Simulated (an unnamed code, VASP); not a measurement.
**BiTeBr in two plane-wave programs**

One calculation is typed for both programs; each brings its own data sets and cutoff. How far apart do they land? The cell comes out of the VASP series on this material, whose earlier steps may have relaxed, scaled or displaced it; both programs get it as it stands.

Main program and level: unnamed code; plane waves, with VASP 6.6.1 beside it; relaxation of cell and atoms at r2SCAN with rVV10.

### Step 1. The starting structure

The structure is trigonal, space group P3m1 (No. 156). The conventional cell has a = 4.289 Å, b = 4.289 Å, c = 6.621 Å, α = 90.00°, β = 90.00°, γ = 120.00°. Nearest to Bi lie 3 Te at 3.02 Å and 3 Br at 3.11 Å. Nearest to Te lie 3 Bi at 3.02 Å. Br has 3 Bi at 3.11 Å nearest. Farther neighbours and most contacts between anions are not listed.

Structure file:

```xyz
3
Lattice="4.2890 0.0000 0.0000 -2.1445 3.7144 0.0000 0.0000 0.0000 6.6214" Properties=species:S:1:pos:R:3 pbc="T T T"
Bi    0.0000    0.0000    0.0462
Te    0.0000    2.4762    1.7834
Br    2.1445    1.2381    4.7918
```

### Step 2. VASP: relaxation of cell and atoms, r2SCAN with rVV10

The relaxed volume is the usual yardstick between codes: its relative difference is about their pressure difference at one cell divided by the bulk modulus.

Lines of VASP's logs that name or quote its potential files are left out.

Input file INCAR:

```
SYSTEM = BiTeBr
PREC = Accurate
ENCUT = 450
EDIFF = 1E-07
NELM = 100
ISMEAR = 0
SIGMA = 0.03
LREAL = .FALSE.
ALGO = Normal
METAGGA = R2SCAN
LUSE_VDW = .TRUE.
IVDW_NL = 2
BPARAM = 11.95
CPARAM = 0.0093
LASPH = .TRUE.
NBANDS = 20
LORBIT = 11
LWAVE = .FALSE.
LCHARG = .FALSE.
KPAR = 2
IBRION = 2
NSW = 50
ISIF = 3
EDIFFG = -0.002
```

Input file POSCAR:

```
BiTeBr
1.0
    4.2889649009      0.0000000000      0.0000000000
   -2.1444824505      3.7143525602      0.0000000000
    0.0000000000      0.0000000000      6.6213886049
Bi Te Br
1 1 1
Direct
    0.0000000000      0.0000000000      0.0069769634
    0.3333333333      0.6666666667      0.2693359969
    0.6666666667      0.3333333333      0.7236870397
```

Input file KPOINTS:

```
Automatic mesh
0
Gamma
6 6 4
0 0 0
```

PAW data sets: Bi_d, Te and Br (PBE family, release 64).

Launch:

```
$ mpirun -np 2 vasp_std
```

Numbers of over 12 decimals in the logs are rounded to 6 here.

Log:

```text
[banner, memory and clock lines left out]
running    2 mpi-ranks, on    1 nodes
 distrk:  each k-point on    1 cores,    2 groups
 distr:  one band on    1 cores,    1 groups

 POSCAR found type information on POSCAR BiTeBr
 POSCAR found :  3 types and       3 ions
|                                                                             |
|               ----> ADVICE to this user running VASP <----                  |
|                                                                             |
|     You have switched on vdW-DFT.                                           |
|     This routine was written and supplied by Jiri Klimes. We recommend      |
|     that you carefully read and cite the following publications:            |
|       J. Klimes, D.R. Bowler, A. Michelides                                 |
|          J. Phys.: Cond Matt. 22 022201 (2010)                              |
|       J. Klimes, D.R. Bowler, A. Michelides                                 |
|          Phys. Rev. B. 83, 195131 (2011)                                    |
|     and references therein.                                                 |
|                                                                             |

|                                                                             |
|               ----> ADVICE to this user running VASP <----                  |
|                                                                             |
|     You enforced a specific xc type in the INCAR file but a different       |
|     [... a line on the potential file left out ...]
|     I HOPE YOU KNOW WHAT YOU ARE DOING!                                     |
|                                                                             |

 LDA part: xc-table for (None), standard interpolation
 POSCAR, INCAR and KPOINTS ok, starting setup
 FFT: planning ... GRIDC
 FFT: planning ... GRID_SOFT
 FFT: planning ... GRID
 WAVECAR not read
 entering main loop
       N       E                     dE             d eps       ncg     rms          rms(c)
Total rVV10 correction in eV:      0.7720126    33.3157174
Total rVV10 correction in eV:      0.7720126    33.3157174
DAV:   1     0.132308626490E+03    0.13231E+03   -0.11999E+04   960   0.119E+03
DAV:   2    -0.838818799533E+02   -0.21619E+03   -0.20923E+03  1108   0.311E+02
DAV:   3    -0.103607614438E+03   -0.19726E+02   -0.19453E+02  1160   0.105E+02
DAV:   4    -0.104201404529E+03   -0.59379E+00   -0.59290E+00  1120   0.215E+01
DAV:   5    -0.104224558422E+03   -0.23154E-01   -0.23152E-01  1424   0.396E+00    0.489E+00
Total rVV10 correction in eV:      0.7807953    33.3157173
Total rVV10 correction in eV:      0.7807953    33.3157173
DAV:   6    -0.980211397926E+02    0.62034E+01   -0.18668E+00  1080   0.171E+01    0.399E+00
Total rVV10 correction in eV:      0.7913397    33.3157173
Total rVV10 correction in eV:      0.7913397    33.3157173
DAV:   7    -0.980310789282E+02   -0.99391E-02   -0.46111E-01  1132   0.357E+00    0.159E+00
Total rVV10 correction in eV:      0.7915994    33.3157173
Total rVV10 correction in eV:      0.7915994    33.3157173
DAV:   8    -0.980412916547E+02   -0.10213E-01   -0.50517E-02  1080   0.166E+00    0.803E-01
Total rVV10 correction in eV:      0.7947105    33.3157173
Total rVV10 correction in eV:      0.7947105    33.3157173
DAV:   9    -0.980442216556E+02   -0.29300E-02   -0.88015E-03  1124   0.776E-01    0.157E-01
Total rVV10 correction in eV:      0.7955139    33.3157173
Total rVV10 correction in eV:      0.7955139    33.3157173
DAV:  10    -0.980445456640E+02   -0.32401E-03   -0.14344E-03  1144   0.224E-01    0.866E-02
Total rVV10 correction in eV:      0.7957209    33.3157173
Total rVV10 correction in eV:      0.7957209    33.3157173
DAV:  11    -0.980446087356E+02   -0.63072E-04   -0.27893E-04  1072   0.114E-01    0.349E-02
Total rVV10 correction in eV:      0.7956664    33.3157173
Total rVV10 correction in eV:      0.7956664    33.3157173
DAV:  12    -0.980446128596E+02   -0.41240E-05   -0.28489E-05  1508   0.420E-02    0.142E-02
Total rVV10 correction in eV:      0.7956996    33.3157173
Total rVV10 correction in eV:      0.7956996    33.3157173
DAV:  13    -0.980446139185E+02   -0.10588E-05   -0.29018E-06  1088   0.149E-02    0.702E-03
Total rVV10 correction in eV:      0.7957142    33.3157173
Total rVV10 correction in eV:      0.7957142    33.3157173
DAV:  14    -0.980446139320E+02   -0.13538E-07   -0.14458E-06  1304   0.117E-02    0.382E-03
Total rVV10 correction in eV:      0.7957327    33.3157173
Total rVV10 correction in eV:      0.7957327    33.3157173
DAV:  15    -0.980446141777E+02   -0.24571E-06   -0.40932E-07  1088   0.547E-03    0.967E-04
Total rVV10 correction in eV:      0.7957324    33.3157173
Total rVV10 correction in eV:      0.7957324    33.3157173
DAV:  16    -0.980446141572E+02    0.20474E-07   -0.27696E-08   660   0.109E-03
Total rVV10 correction in eV:      0.7957320    33.3157173
Total rVV10 correction in eV:      0.7957320    33.3157173
Total rVV10 correction in eV:      0.7957331    33.3157173
Total rVV10 correction in eV:      0.7957331    33.3157173
   1 F= -.98044614E+02 E0= -.98044614E+02  d E =-.980446E+02
 curvature:   0.00 expect dE= 0.000E+00 dE for cont linesearch  0.000E+00
 trial: gam= 0.00000 g(F)=  0.290E-06 g(S)=  0.144E-06 ort = 0.000E+00 (trialstep = 0.100E+01)
 search vector abs. value=  0.434E-06
 reached required accuracy - stopping structural energy minimisation
```

OUTCAR, selected parts (step 2):

```text
ion  position               nearest neighbor table
   1  0.000  0.000  0.007-   2 3.02   2 3.02   2 3.02   3 3.11   3 3.11   3 3.11
   2  0.333  0.667  0.269-   1 3.02   1 3.02   1 3.02
   3  0.667  0.333  0.724-   1 3.11   1 3.11   1 3.11

  LATTYP: Found a hexagonal cell.
 ALAT       =     4.2889649009
 C/A-ratio  =     1.5438197229

 Subroutine GETGRP returns: Found  6 space group operations
 (whereof  6 operations were pure point group operations)

The static configuration has the point symmetry C_3v.

 Found     24 irreducible k-points:

   k-points           NKPTS =     24   k-points in BZ     NKDIM =     24   number of bands    NBANDS=     20

   dimension x,y,z NGX =    30 NGY =   30 NGZ =   48
   dimension x,y,z NGXF=    60 NGYF=   60 NGZF=   96

   ENCUT  =  450.0 eV  33.07 Ry    5.75 a.u.   7.42  7.42 11.45*2*pi/ulx,y,z

   NELECT =      28.0000    total number of electrons

 k-points in reciprocal lattice and weights: Automatic mesh
   0.00000000  0.00000000  0.00000000       0.007
   0.16666667  0.00000000  0.00000000       0.042
   0.33333333  0.00000000  0.00000000       0.042
   0.50000000  0.00000000  0.00000000       0.021
   0.16666667  0.16666667  0.00000000       0.042
   0.33333333  0.16666667  0.00000000       0.083
   0.33333333  0.33333333  0.00000000       0.014
   0.00000000  0.00000000  0.25000000       0.014
   0.16666667  0.00000000  0.25000000       0.042
[...]
0.33333333  0.16666667  0.50000000       0.083
   0.33333333  0.33333333  0.50000000       0.014

 average (electrostatic) potential at core
       1-114.0959       2 -95.2190       3 -66.3688

 E-fermi :   3.4978

 k-point     1 :       0.0000    0.0000    0.0000
  band No.  band energies     occupation
    ...
     10       1.2972      2.00000
     11       1.2972      2.00000
     12       2.4885      2.00000
     13       2.5614      2.00000
     14       2.5614      2.00000
     15       5.1504      0.00000
     16       5.8592      0.00000
     17       5.8592      0.00000
     18      10.2778      0.00000
     19      10.8633      0.00000
    ...

 k-point     2 :       0.1667    0.0000    0.0000
  band No.  band energies     occupation
    ...
     10       0.8758      2.00000
     11       1.0036      2.00000
     12       2.3420      2.00000
     13       2.4646      2.00000
     14       2.9515      2.00000
     15       5.3194      0.00000
     16       6.1321      0.00000
     17       6.1621      0.00000
     18       9.6763      0.00000
     19      10.7035      0.00000
    ...

 k-point     3 :       0.3333    0.0000    0.0000
  band No.  band energies     occupation
    ...
     10       0.0867      2.00000
     11       0.5248      2.00000
     12       1.6474      2.00000
     13       2.2856      2.00000
     14       2.7680      2.00000
     15       5.4137      0.00000
     16       6.4022      0.00000
     17       7.1361      0.00000
     18       8.6874      0.00000
     19      11.2339      0.00000
    ...

  Total        0.0005330      0.0005330      0.0028970     -0.0000000     -0.0000000     -0.0000000
  in kB        0.0080957      0.0080957      0.0440026     -0.0000000     -0.0000000     -0.0000000
  external PRESSURE =       0.0200646 kB  Pullay stress =       0.0000000 kB

  energy-cutoff  :      450.00
  volume of cell :      105.48
      direct lattice vectors                 reciprocal lattice vectors
     4.288964901  0.000000000  0.000000000     0.233156490  0.134612962  0.000000000
    -2.144482450  3.714352560  0.000000000     0.000000000  0.269225924  0.000000000
     0.000000000  0.000000000  6.621388605     0.000000000  0.000000000  0.151025723

 POSITION                                       TOTAL-FORCE (eV/Angst)
 -----------------------------------------------------------------------------------
      0.00000      0.00000      0.04620        -0.000000      0.000000     -0.001539
     -0.00000      2.47624      1.78338        -0.000000      0.000000      0.001879
      2.14448      1.23812      4.79181         0.000000     -0.000000     -0.000339
 -----------------------------------------------------------------------------------
    total drift:                                0.000000     -0.000000     -0.000383

  FREE ENERGIE OF THE ION-ELECTRON SYSTEM (eV)
  ---------------------------------------------------
  free  energy   TOTEN  =       -98.0446141572 eV

  energy  without entropy=      -98.0446141572  energy(sigma->0) =      -98.04461416

 reached required accuracy - stopping structural energy minimisation

 total charge
# of ion       s       p       d       tot
------------------------------------------
    1        1.591   1.053   9.944  12.587
    2        1.402   1.959   0.023   3.384
    3        1.615   3.241   0.012   4.868
--------------------------------------------------
tot          4.608   6.253   9.978  20.839

[... 3 further parts left out ...]
```

The run keeps the 6 symmetry operations of its start, so it cannot find a distortion of lower symmetry.

(Part 1 of 2 ends here.)

[Lines on the potential files, build, host, timing and source positions are cut from VASP's logs without a mark.]

[Logs are printed without paths, hosts, clocks, repeated set-up lines and the standing remarks that a program may print on its own settings, such as how far it seeks lower states.]

[Hosts, paths, dates, database ids (printed as entryN), source tags and the programs' standing remarks are cut or masked in the printed files.]
